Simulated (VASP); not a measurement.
Input of a VASP 6.6.1 run:

The input INCAR:

```
SYSTEM = LiBH4
ALGO = Fast
EDIFF = 1E-8
ENCUT = 520
GGA = PE
ISIF = 2
ISMEAR = 0
LASPH = .TRUE.
LCHARG = .FALSE.
LEFG = .TRUE.
LREAL = Auto
LWAVE = .FALSE.
NBANDS = 38
NELM = 60
PREC = Accurate
SIGMA = 0.01
```

The input KPOINTS:

```
k-points
0
G
  4 4 4
  0 0 0
```

File POSCAR:

```
LiBH4
1.0
    0.0000000000      0.0000000000      5.2919000000
    6.4494000000     -2.6535000000      2.6459500000
    6.4494000000      2.6535000000      2.6459500000
Li B H
4 4 16
Direct
    0.9983422491      0.0000000000      0.0000000000
    0.4983422491      0.5000000000      0.5000000000
    0.7483422491      0.2500000000      0.2500000000
    0.2483422491      0.7500000000      0.7500000000
    0.1259262029      0.8914994231      0.3585005769
    0.6259262029      0.3914994231      0.8585005769
    0.8759262029      0.6085005769      0.1414994231
    0.3759262029      0.1085005769      0.6414994231
    0.3496790715      0.8459077021      0.4040922979
    0.8496790715      0.3459077021      0.9040922979
    0.0996790715      0.6540922979      0.0959077021
    0.5996790715      0.1540922979      0.5959077021
    0.6001981648      0.2253583143      0.8712533416
    0.1001981648      0.7253583143      0.3712533416
    0.1968098206      0.2746416857      0.6287466584
    0.6968098206      0.7746416857      0.1287466584
    0.4468098206      0.3787466584      0.0246416857
    0.9468098206      0.8787466584      0.5246416857
    0.3501981648      0.1212533416      0.4753583143
    0.8501981648      0.6212533416      0.9753583143
    0.1202444911      0.1194807541      0.1305192459
    0.6202444911      0.6194807541      0.6305192459
    0.8702444911      0.3805192459      0.3694807541
    0.3702444911      0.8805192459      0.8694807541
```

Potentials or basis: VASP PAW PBE potentials, release 64 (Li_sv, B, H).

Command:

```bash
$ cat potpaw_PBE.64/Li_sv/POTCAR potpaw_PBE.64/B/POTCAR potpaw_PBE.64/H/POTCAR > POTCAR
$ mpirun -np 1 vasp_std > vasp.out
```

Task: Estimate the band gap on the k mesh.

Result: 5.04 eV.

Task: What does it give for the largest force?

Result: 0.015 eV/Å.

Electric field gradients, principal values (V/Å²):
```
atom     Vxx      Vyy     Vzz
1 Li   0.089    0.127  -0.216
2 Li   0.089    0.127  -0.216
3 Li   0.089    0.127  -0.216
4 Li   0.089    0.127  -0.216
 5 B  -0.325   -2.280   2.604
 6 B  -0.325   -2.280   2.604
 7 B  -0.325   -2.280   2.604
 8 B  -0.325   -2.280   2.604
 9 H  -8.053  -10.176  18.229
10 H  -8.053  -10.176  18.229
11 H  -8.053  -10.176  18.229
12 H  -8.053  -10.176  18.229
13 H  -7.275   -9.681  16.956
14 H  -7.275   -9.681  16.956
15 H  -7.275   -9.682  16.957
16 H  -7.275   -9.682  16.957
17 H  -7.275   -9.682  16.957
18 H  -7.275   -9.682  16.957
19 H  -7.275   -9.681  16.956
20 H  -7.275   -9.681  16.956
21 H  -8.421   -9.746  18.166
22 H  -8.421   -9.746  18.166
23 H  -8.421   -9.746  18.166
24 H  -8.421   -9.746  18.166
```

 A k mesh can miss the band edges.

Time and hardware: the VASP run behind this (24 atoms in its input) took 11 min of wall time on one MPI rank of Intel Xeon Platinum 8259CL (Skylake/Cascade Lake). The host was shared with other jobs.
